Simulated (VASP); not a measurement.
**BN with PBEsol: from relaxation to properties**

Aim: relax BN with PBEsol, compute its properties on that cell and hold them against experiment. The steps: full relaxation (PBEsol), second relaxation, density, ELF and potential (PBEsol), band structure (PBEsol), total and projected DOS (PBEsol), vibrations at Γ (PBEsol), volume scan with PBEsol, fit for PBEsol, dielectric tensor and Born charges (PBEsol), independent-particle dielectric function (PBEsol), core-level energies (PBEsol), band structure (HSE06) and bands along the symmetry lines (TB-mBJ). Left out of this account: 1 further run (relaxation: it shows nothing beyond the runs told). The start is a cell from a database of measured crystal structures.

Method: PBEsol; plane waves and PAW (B, N), in the first sound run; inputs show where later runs differ, in VASP 6.6.1.

The experiments to compare with:

For BN, hexagonal layered, AA' stacking (commercial high-purity powder, 300 K), “Anisotropic thermo-mechanical response of layered hexagonal boron nitride and black phosphorus: application as a simultaneous pressure and temperature sensor” (2023, arxiv:2307.07533) gives, by synchrotron powder XRD, Le Bail: lattice constant a (a at 300 K) 2.5069 ± 0.0002 Å [300 K value from polynomial fit to temperature-dependent data]; lattice constant c (c at 300 K) 6.6706 ± 0.0007 Å [300 K value from linear fit to temperature-dependent data].

“Twisted-layer boron nitride ceramic with high deformability and strength” (2024, pmc:10881384) quotes from earlier work for BN, hexagonal layered, AA' stacking (literature value for hBN used as benchmark): bulk modulus (bulk modulus of hBN) 25.6 GPa [literature value quoted in the paper's calculation methods as a benchmark].

For BN, hexagonal (h-BN) (floating-zone grown from Fe flux, natural isotopes, sample 1, average over spots, 295 K), “Growth of hexagonal BN crystals by traveling-solvent floating zone” (2024, arxiv:2412.17195) gives, by Raman spectroscopy, 532 nm, backscattering: Raman mode (E2g interlayer shear (low-energy) mode) 51.78 ± 0.09 cm⁻¹ [average over several measured spots on a flux-grown piece with macroscale flux inclusions …]; Raman mode (E2g intralayer (high-energy) mode) 1365.46 ± 0.04 cm⁻¹ [average over several measured spots on a flux-grown piece with macroscale flux inclusions …].

This is a report of a sequence of runs, with most program output left out.

### Step 1. Set-up

Before any relaxation, the start is as follows. Symmetry: P6_3/mmc, No. 194, hexagonal system. Conventional cell: a = 2.504 Å, b = 2.504 Å, c = 6.661 Å, α = 90.00°, β = 90.00°, γ = 120.00°. B has 3 N at 1.45 Å nearest. Nearest to N lie 3 B at 1.45 Å. Farther neighbours and most contacts between anions are not listed.

### Step 2. Full relaxation (PBEsol)

Properties are meant for the cell that this level of theory prefers, so cell and atoms are relaxed first (ISIF = 3) until forces and stress are small; EDIFFG sets the threshold. PBEsol restores the gradient expansion of exchange and is tuned for the cells of solids.

File INCAR:

```
SYSTEM = BN
PREC = Accurate
ENCUT = 520
EDIFF = 1E-06
NELM = 100
ISMEAR = 0
SIGMA = 0.05
LREAL = .FALSE.
ALGO = Normal
GGA = PS
NBANDS = 14
LORBIT = 11
LWAVE = .FALSE.
LCHARG = .FALSE.
KPAR = 4
IBRION = 2
NSW = 60
ISIF = 3
EDIFFG = -0.01
```

File POSCAR:

```
BN
1.0
    2.5039900000      0.0000000000      0.0000000000
   -1.2519950000      2.1685189508      0.0000000000
    0.0000000000      0.0000000000      6.6612000000
B N
2 2
Direct
    0.3333333333      0.6666666667      0.2500000000
    0.6666666667      0.3333333333      0.7500000000
    0.3333333333      0.6666666667      0.7500000000
    0.6666666667      0.3333333333      0.2500000000
```

File KPOINTS:

```
Automatic mesh
0
Gamma
9 9 3
0 0 0
```

Potentials, in the order of the species: B and N (PBE family, release 64).

Run with:

```
> mpirun -np 4 vasp_std
```

Elapsed: 18 s, on 4 MPI ranks of AMD EPYC 7R43, shared host; peak memory 0.49 GiB.

The gap is read on the k-mesh alone, so it is an upper bound where the band edges lie off the mesh. The bonds form layers, held to each other by dispersion, which PBEsol lacks, so the spacing between them is unreliable. The PAW data sets were made with PBE, which is usual practice but a small mismatch for other functionals. The run keeps the 24 symmetry operations of its start, so it cannot find a distortion of lower symmetry.

Step by step:

| step | energy less that of the first step (eV) | largest force (eV/Å) | pressure (GPa) | volume (Å³) |
| --- | --- | --- | --- | --- |
| 1 | 0.0000 | 0.0000 | 0.82 | 36.17 |
| 2 | 0.0002 | 0.0000 | -0.91 | 36.41 |
| 3 | -0.0003 | 0.0000 | 0.05 | 36.28 |
| 4 | -0.0006 | 0.0000 | 0.04 | 36.35 |
| 5 | -0.0014 | 0.0000 | 0.05 | 36.59 |
| 6 | -0.0024 | 0.0000 | 0.07 | 37.05 |
| 7 | -0.0021 | 0.0000 | 0.12 | 37.97 |
| 8 | -0.0026 | 0.0000 | 0.08 | 37.43 |

| conventional cell, symmetrised | before | after | change |
| --- | --- | --- | --- |
| a (Å) | 2.504 | 2.506 | +0.1 % |
| b (Å) | 2.504 | 2.506 | +0.1 % |
| c (Å) | 6.661 | 6.884 | +3.3 % |
| volume (Å³/atom) | 9.04 | 9.36 | +3.5 % |

The relaxed structure:

```
B N
1.0
     2.50553    0.00000    0.00000
    -1.25277    2.16985    0.00000
     0.00000    0.00000    6.88388
B N
2 2
Cartesian
  0.0000 1.4466 1.7210
  1.2528 0.7233 5.1629
  0.0000 1.4466 5.1629
  1.2528 0.7233 1.7210
```

A gap read on the k-mesh alone can miss the band edges.

This step gave:

- electrons: 16
- bands: 14
- irreducible k-points: 24
- symmetry operations: 24
- free energy (TOTEN): -36.56 eV
- Fermi energy: 2.202 eV
- pressure: 0.08303 GPa
- metallic: no
- valence top at k: 0.3333, 0.3333, 0.3333
- conduction bottom at k: 0.4444, 0.1111, 0
- least direct gap at k: 0.3333, 0.3333, 0.3333
- SCF cycles over all ionic steps: 58
- gap on the k-mesh: 4.339 eV
- least direct gap on the k-mesh: 4.620 eV

It ends with forces that vanish by symmetry and a pressure of 0.08 GPa. The volume lies +3.5 % from that of the database's start.

### Step 3. Second relaxation

A relaxation keeps the plane waves of the cell it began with, so it is repeated from the new cell, on a basis made for it.

INCAR is that of step 2.

File POSCAR:

```
BN
1.0
    2.5055321600      0.0000000000      0.0000000000
   -1.2527660800      2.1698545005      0.0000000000
    0.0000000000      0.0000000000      6.8838829978
B N
2 2
Direct
    0.3333333333      0.6666666667      0.2500000000
    0.6666666667      0.3333333333      0.7500000000
    0.3333333333      0.6666666667      0.7500000000
    0.6666666667      0.3333333333      0.2500000000
```

KPOINTS is that of step 2.

Run with:

```
> mpirun -np 4 vasp_std
```

It took 4.6 s on 4 MPI ranks; peak memory 0.46 GiB; 16 s of CPU time.

Little changed from the start: no atom moved by 0.005 Å and no cell edge by 0.1 %.

This step gave:

```yaml
fermi_energy: 2.201 eV
pressure: 0.1423 GPa
scf_cycles_over_all_ionic_steps: 13
least_direct_gap_on_the_k_mesh: 4.621 eV
```

It ends with forces that vanish by symmetry and a pressure of 0.14 GPa. The volume moved by under 0.01 %: the run met its threshold at the first step.

### Step 4. Density, ELF and potential (PBEsol)

A single point on the relaxed cell gives a clean self-consistent state, with density, ELF and potential written out.

Changes to INCAR since step 3:

```diff
@@ -13,7 +13,5 @@
 LWAVE = .FALSE.
-LCHARG = .FALSE.
-KPAR = 4
-IBRION = 2
-NSW = 60
-ISIF = 3
-EDIFFG = -0.01
+LCHARG = .TRUE.
+ISIF = 2
+LELF = .TRUE.
+LVHAR = .TRUE.
```

POSCAR is that of step 3.

KPOINTS is that of step 3.

Run with:

```
> mpirun -np 4 vasp_std
```

The job ended after 5.4 s (4 MPI ranks; peak memory 0.33 GiB).

This step gave:

| Item | Value |
| --- | --- |
| SCF cycles | 13 |
| bands | 16 |
| Fermi energy | 2.186 eV |
| pressure | 0.1402 GPa |

Valence electrons inside each PAW sphere by angular momentum. Sphere charges, by row:

```csv
atom,s (e),p (e),d (e),tot (e)
B1,0.742,1.424,0,2.166
B2,0.742,1.424,0,2.166
N3,1.22,2.786,0,4.006
N4,1.22,2.786,0,4.006
```

ELF in the ac plane at fractional y = 0.333, with atoms of B and N within 0.2 Å of it. It is the smooth field of the valence electrons, not physical close to the nuclei.

Values, 24 rows by 13 columns, each cell a mean:
```
0.05 0.05 0.06 0.06 0.05 0.05 0.05 0.04 0.04 0.04 0.04 0.04 0.05
0.19 0.20 0.21 0.21 0.20 0.19 0.17 0.16 0.15 0.14 0.15 0.16 0.18
0.43 0.44 0.43 0.44 0.43 0.42 0.39 0.33 0.27 0.26 0.30 0.36 0.41
0.61 0.59 0.57 0.58 0.60 0.60 0.53 0.38 0.24 0.21 0.31 0.48 0.59
0.73 0.69 0.65 0.67 0.71 0.71 0.61 0.33 0.11 0.07 0.20 0.53 0.71
0.77 0.72 0.67 0.69 0.75 0.76 0.62 0.29 0.04 0.01 0.13 0.53 0.75
0.75 0.70 0.66 0.68 0.73 0.73 0.61 0.32 0.08 0.04 0.17 0.53 0.73
0.65 0.63 0.61 0.62 0.65 0.65 0.56 0.38 0.20 0.17 0.28 0.50 0.64
0.49 0.49 0.49 0.49 0.49 0.49 0.44 0.36 0.28 0.26 0.31 0.40 0.47
0.26 0.27 0.28 0.28 0.27 0.26 0.24 0.21 0.19 0.19 0.20 0.22 0.24
0.08 0.09 0.09 0.09 0.09 0.08 0.08 0.07 0.07 0.07 0.07 0.07 0.08
0.02 0.02 0.02 0.02 0.02 0.02 0.02 0.02 0.02 0.02 0.02 0.02 0.02
0.04 0.03 0.02 0.03 0.04 0.05 0.08 0.11 0.12 0.13 0.11 0.09 0.06
0.21 0.12 0.09 0.11 0.18 0.29 0.40 0.47 0.51 0.52 0.49 0.42 0.32
0.42 0.25 0.18 0.22 0.36 0.53 0.64 0.70 0.72 0.72 0.70 0.66 0.57
0.61 0.40 0.27 0.34 0.55 0.72 0.78 0.79 0.77 0.77 0.78 0.79 0.74
0.73 0.50 0.31 0.41 0.67 0.81 0.81 0.72 0.56 0.52 0.67 0.80 0.82
0.77 0.53 0.32 0.43 0.71 0.83 0.80 0.57 0.23 0.16 0.45 0.76 0.83
0.75 0.51 0.32 0.42 0.69 0.82 0.81 0.67 0.43 0.38 0.58 0.78 0.83
0.66 0.44 0.28 0.36 0.60 0.75 0.80 0.79 0.74 0.73 0.77 0.80 0.77
0.48 0.30 0.21 0.26 0.42 0.60 0.70 0.74 0.76 0.76 0.75 0.71 0.63
0.28 0.17 0.12 0.14 0.24 0.37 0.49 0.57 0.60 0.60 0.58 0.52 0.41
0.07 0.05 0.04 0.04 0.06 0.10 0.15 0.20 0.23 0.23 0.21 0.17 0.12
0.02 0.02 0.01 0.02 0.02 0.02 0.03 0.03 0.04 0.04 0.04 0.03 0.02
```
Columns run along a (2.5 Å), rows up along c (6.9 Å). Atoms in or near the plane, at fractional coordinates: B at (0.67, 0.75), N at (0.67, 0.25).

Electrostatic potential energy in the ac plane at fractional y = 0.333, with atoms of B and N within 0.2 Å of it. With pseudopotentials it is smooth inside the atoms' cores, unlike the true potential.

Ten even steps from '_' (-42 eV) to '@' (5 eV), each cell a mean:
```
@@@@@@@@@@@@@@@@@@@@@@@@@@
@@@@@@@@@@@@@@@@@@@@@@@@@@
@@@@@@@@@@@@%%%%%%%%%%%%@@
%%@@@@@@%%%%##++====++##%%
%%%%%%%%%%##==::====----**
##########**::==@@@@**::==
##%%######**----****==::++
%%%%%%%%%%%%**==------++##
@@@@@@@@@@@@%%%%######%%@@
@@@@@@@@@@@@@@@@@@@@@@@@@@
@@@@@@@@@@@@@@@@@@@@@@@@@@
@@@@@@@@@@@@@@@@@@@@@@@@@@
@@@@@@@@@@@@@@@@@@@@@@@@@@
@@@@@@@@@@@@@@@@@@@@@@@@@@
@@@@@@@@@@@@@@@@@@@@@@@@@@
%%%%%%%%%%%%%%**++++**%%%%
%%##########==..______--##
####****##**..____..____++
############--________..**
%%%%%%%%%%%%##++--::==**%%
@@@@@@@@@@@@@@@@%%%%@@@@@@
@@@@@@@@@@@@@@@@@@@@@@@@@@
@@@@@@@@@@@@@@@@@@@@@@@@@@
@@@@@@@@@@@@@@@@@@@@@@@@@@
```
Columns run along a (2.5 Å; values clipped at the 3rd and 97th percentile), rows up along c (6.9 Å). Atoms in or near the plane, at fractional coordinates: B at (0.67, 0.75), N at (0.67, 0.25).

Valence density in the ac plane at fractional y = 0.333, with atoms of B and N within 0.2 Å of it. It is the smooth field of the valence electrons, not physical close to the nuclei.

Ten even steps from '0' (0.0 e/Å³) to '9' (3.7 e/Å³), each cell a mean:
```
0000000000000
0000000000000
0000000000000
1111111100011
1222221111111
2222222210122
2222222111122
1111111111111
0000000000000
0000000000000
0000000000000
0000000000000
0000000000000
0000000000000
0000000011000
1000012333321
1111124688753
2111236999974
2111135799853
1000112455432
0000001111110
0000000000000
0000000000000
0000000000000
```
Columns run along a (2.5 Å), rows up along c (6.9 Å). Atoms in or near the plane, at fractional coordinates: B at (0.67, 0.75), N at (0.67, 0.25).

In this run the pressure is 0.14 GPa, small enough to go on.

### Step 5. Band structure (PBEsol)

The mesh alone shows little of the dispersion and can miss band extrema, so KPOINTS_OPT adds a path through the symmetry points after the self-consistent cycle.

File INCAR:

```
SYSTEM = BN
PREC = Accurate
ENCUT = 520
EDIFF = 1E-06
NELM = 100
ISMEAR = 0
SIGMA = 0.05
LREAL = .FALSE.
ALGO = Normal
GGA = PS
NBANDS = 22
LORBIT = 11
LWAVE = .FALSE.
LCHARG = .FALSE.
KPAR = 4
```

POSCAR is that of step 4.

KPOINTS is that of step 4.

File KPOINTS_OPT:

```
Line mode
16
Line-mode
Reciprocal
  0.00000000   0.00000000   0.00000000 GAMMA
  0.50000000   0.00000000   0.00000000 M

  0.50000000   0.00000000   0.00000000 M
  0.33333333   0.33333333   0.00000000 K

  0.33333333   0.33333333   0.00000000 K
  0.00000000   0.00000000   0.00000000 GAMMA

  0.00000000   0.00000000   0.00000000 GAMMA
  0.00000000   0.00000000   0.50000000 A

  0.00000000   0.00000000   0.50000000 A
  0.50000000   0.00000000   0.50000000 L

  0.50000000   0.00000000   0.50000000 L
  0.33333333   0.33333333   0.50000000 H

  0.33333333   0.33333333   0.50000000 H
  0.00000000   0.00000000   0.50000000 A

  0.50000000   0.00000000   0.50000000 L
  0.50000000   0.00000000   0.00000000 M

  0.33333333   0.33333333   0.00000000 K
  0.33333333   0.33333333   0.50000000 H
```

Run with:

```
> mpirun -np 4 vasp_std
```

Elapsed: 17 s, on 4 MPI ranks; peak memory 0.54 GiB; 68 s of CPU time.

This step gave:

| Item | Value |
| --- | --- |
| bands | 22 |
| Fermi energy | 2.177 eV |
| pressure | 0.1441 GPa |
| least gap on mesh and path | 4.177 eV |
| least direct gap on mesh and path | 4.568 eV |
| valence top at k | 0.3111, 0.3111, 0 |
| conduction bottom at k | 0.5, 0, 0 |
| least direct gap at k | 0.3333, 0.3333, 0.5 |

The electronic bands at the labelled points (eV, zero at the valence-band top; v1 is the highest filled band, c1 the lowest empty one):

| point | v4 | v3 | v2 | v1 | c1 | c2 | c3 | c4 |
| --- | --- | --- | --- | --- | --- | --- | --- | --- |
| Γ | -1.33 | -1.33 | -1.31 | -1.31 | 4.83 | 9.71 | 11.48 | 11.48 |
| 0.53 of the way | -4.32 | -3.11 | -3.06 | -2.69 | 6.90 | 8.27 | 8.83 | 10.40 |
| M | -4.15 | -4.11 | -1.39 | -0.54 | 4.18 | 5.39 | 9.38 | 9.86 |
| 0.47 of the way | -5.37 | -5.31 | -1.02 | -0.29 | 4.38 | 5.27 | 10.88 | 11.68 |
| K | -7.15 | -7.15 | -0.09 | -0.09 | 4.69 | 4.69 | 10.61 | 13.02 |
| 0.47 of the way | -4.21 | -4.17 | -3.73 | -2.19 | 7.68 | 7.87 | 7.95 | 12.28 |
| Γ | -1.33 | -1.33 | -1.31 | -1.31 | 4.83 | 9.71 | 11.48 | 11.48 |
| 0.53 of the way | -1.33 | -1.33 | -1.31 | -1.31 | 5.55 | 8.68 | 11.50 | 11.50 |
| A | -1.32 | -1.32 | -1.32 | -1.32 | 7.03 | 7.03 | 11.53 | 11.53 |
| 0.47 of the way | -3.95 | -3.95 | -2.80 | -2.80 | 7.88 | 7.88 | 10.29 | 10.29 |
| L | -4.13 | -4.13 | -0.96 | -0.96 | 4.61 | 4.61 | 9.78 | 9.78 |
| 0.53 of the way | -5.63 | -5.63 | -0.54 | -0.54 | 4.67 | 4.67 | 11.96 | 11.96 |
| H | -7.16 | -7.16 | -0.03 | -0.03 | 4.53 | 4.53 | 11.74 | 11.74 |
| 0.47 of the way | -4.19 | -4.19 | -3.01 | -3.01 | 7.55 | 7.55 | 10.47 | 10.47 |
| A | -1.32 | -1.32 | -1.32 | -1.32 | 7.03 | 7.03 | 11.53 | 11.53 |
| jump to L | -4.13 | -4.13 | -0.96 | -0.96 | 4.61 | 4.61 | 9.78 | 9.78 |
| 0.47 of the way | -4.15 | -4.11 | -1.25 | -0.68 | 4.28 | 5.09 | 9.56 | 9.86 |
| M | -4.15 | -4.11 | -1.39 | -0.54 | 4.18 | 5.39 | 9.38 | 9.86 |
| jump to K | -7.15 | -7.15 | -0.09 | -0.09 | 4.69 | 4.69 | 10.61 | 13.02 |
| 0.47 of the way | -7.15 | -7.15 | -0.06 | -0.06 | 4.62 | 4.62 | 10.87 | 13.02 |
| H | -7.16 | -7.16 | -0.03 | -0.03 | 4.53 | 4.53 | 11.74 | 11.74 |

Of the projections kept (B, N), the largest for each band there; the rest of the weight can lie on other orbitals:

| point | v4 | v3 | v2 | v1 | c1 | c2 | c3 | c4 |
| --- | --- | --- | --- | --- | --- | --- | --- | --- |
| Γ | N 0.70 | N 0.70 | N 0.70 | N 0.70 | N 1.00 | N 0.99 | B 0.82 | B 0.82 |
| M | N 0.59 | N 0.59 | N 0.83 | N 0.91 | B 0.97 | B 0.74 | B 0.54 | B 0.71 |
| K | B 0.53 | B 0.53 | N 0.99 | N 0.99 | B 0.96 | B 0.96 | - | N 0.80 |
| Γ | N 0.70 | N 0.70 | N 0.70 | N 0.70 | N 1.00 | N 0.99 | B 0.82 | B 0.82 |
| A | N 0.70 | N 0.70 | N 0.70 | N 0.70 | N 0.96 | N 0.96 | B 0.82 | B 0.82 |
| L | N 0.59 | N 0.59 | N 0.87 | N 0.87 | B 0.85 | B 0.85 | B 0.66 | B 0.66 |

The path lowers the gap by 0.16 eV against the mesh alone, so a band edge lies off the mesh.

The path shows an indirect gap of 4.18 eV (valence top between K and Γ, conduction bottom at M). The least direct gap is 4.57 eV.

### Step 6. Total and projected DOS (PBEsol)

Here the states are counted by energy and projected on the atoms. The mesh is finer than in the run before.

Changes to INCAR since step 5:

```diff
@@ -5,3 +5,3 @@
 NELM = 100
-ISMEAR = 0
+ISMEAR = -5
 SIGMA = 0.05
@@ -15 +15,2 @@
 KPAR = 4
+NEDOS = 2001
```

POSCAR is that of step 5.

File KPOINTS:

```
Automatic mesh
0
Gamma
13 13 4
0 0 0
```

Run with:

```
> mpirun -np 4 vasp_std
```

Wall time 12 s (4 MPI ranks); peak memory 0.58 GiB; 47 s of CPU time.

Numbers from this step:

- irreducible k-points: 63
- Fermi energy: 1.931 eV
- pressure: 0.1440 GPa
- valence top at k: 0.3077, 0.3077, 0
- conduction bottom at k: 0.4615, 0.07692, 0
- least direct gap at k: 0.3846, 0.2308, 0
- gap on the k-mesh: 4.235 eV
- least direct gap on the k-mesh: 4.613 eV

The density of states has structure finer than the step of the table below, so its rows give means over 1 eV, whole bins alone (the curve runs from -12.0 to 12.1 eV). Peaks (eV: height): total -8.0: 2.22, -4.1: 2.84, -2.7: 2.18, 11.4: 3.10; N p -8.0: 0.889, -4.1: 1.35, -2.7: 1.08, 11.9: 0.300; B p -4.1: 0.804, -2.7: 0.525, 4.6: 0.692, 11.4: 0.912; B s -8.8: 0.385, -8.5: 0.418, -8.0: 0.410, -6.9: 0.224; N s -8.0: 0.054, 7.1: 0.0519, 10.2: 0.143, 11.4: 0.164.

States under -12.0 eV and over 12.1 eV are left out. Density of states against energy, zero at the valence-band top; means over each step; values in states/eV/cell:

```
energy (eV)   total      N p     B p      B s      N s
        -10       0        0       0        0        0
         -9   0.416    0.161  0.0381    0.122  0.00508
         -8    1.39    0.552   0.221    0.295   0.0371
         -7   0.797    0.327   0.120    0.173   0.0366
         -6    1.07    0.456   0.209    0.170   0.0324
         -5    1.56    0.681   0.379    0.121   0.0275
         -4    2.11     1.00   0.585   0.0661   0.0190
         -3    1.62    0.786   0.392   0.0251  0.00949
         -2    1.48    0.749   0.293  0.00738  0.00405
         -1    1.21    0.621   0.110   4.9e-4   3.5e-4
          0   0.345    0.200  0.0111   8.4e-5   7.2e-6
          1       0        0       0        0        0
          2       0        0       0        0        0
          3       0        0       0        0        0
          4  0.0779  0.00249  0.0326        0   5.1e-5
          5    1.23   0.0992   0.510   5.7e-6  0.00538
          6   0.909    0.140   0.262   2.1e-4   0.0189
          7   0.985    0.197   0.175   7.4e-4   0.0345
          8   0.574    0.164  0.0658  0.00149   0.0198
          9   0.746    0.152  0.0906   0.0183   0.0411
         10    1.17   0.0901   0.173    0.127    0.112
         11    1.73    0.148   0.385    0.117    0.121
```

The gap on this mesh is 4.24 eV, over the 4.18 eV of the band run, since this mesh misses a band edge. In the top eV of the valence band the largest shares in the PAW spheres are N p 55 % and B p 5 %; in the lowest eV of the conduction band, B p 43 % and N p 6 %. The rest lies in smaller channels or between the spheres.

[end of part 1 of 3]

[Lines on the potential files, build, host, timing and source positions are cut from VASP's logs without a mark.]

[Logs are printed without paths, hosts, clocks, repeated set-up lines and the standing remarks that a program may print on its own settings, such as how far it seeks lower states.]

[Hosts, paths, dates, database ids (printed as entryN), source tags and the programs' standing remarks are cut or masked in the printed files.]

[A measured line is paired with the nearest computed mode of its activity, which favours agreement.]

[In band tables of VASP the shares of atoms and orbitals are scaled to a sum of 1 inside the atoms' spheres.]
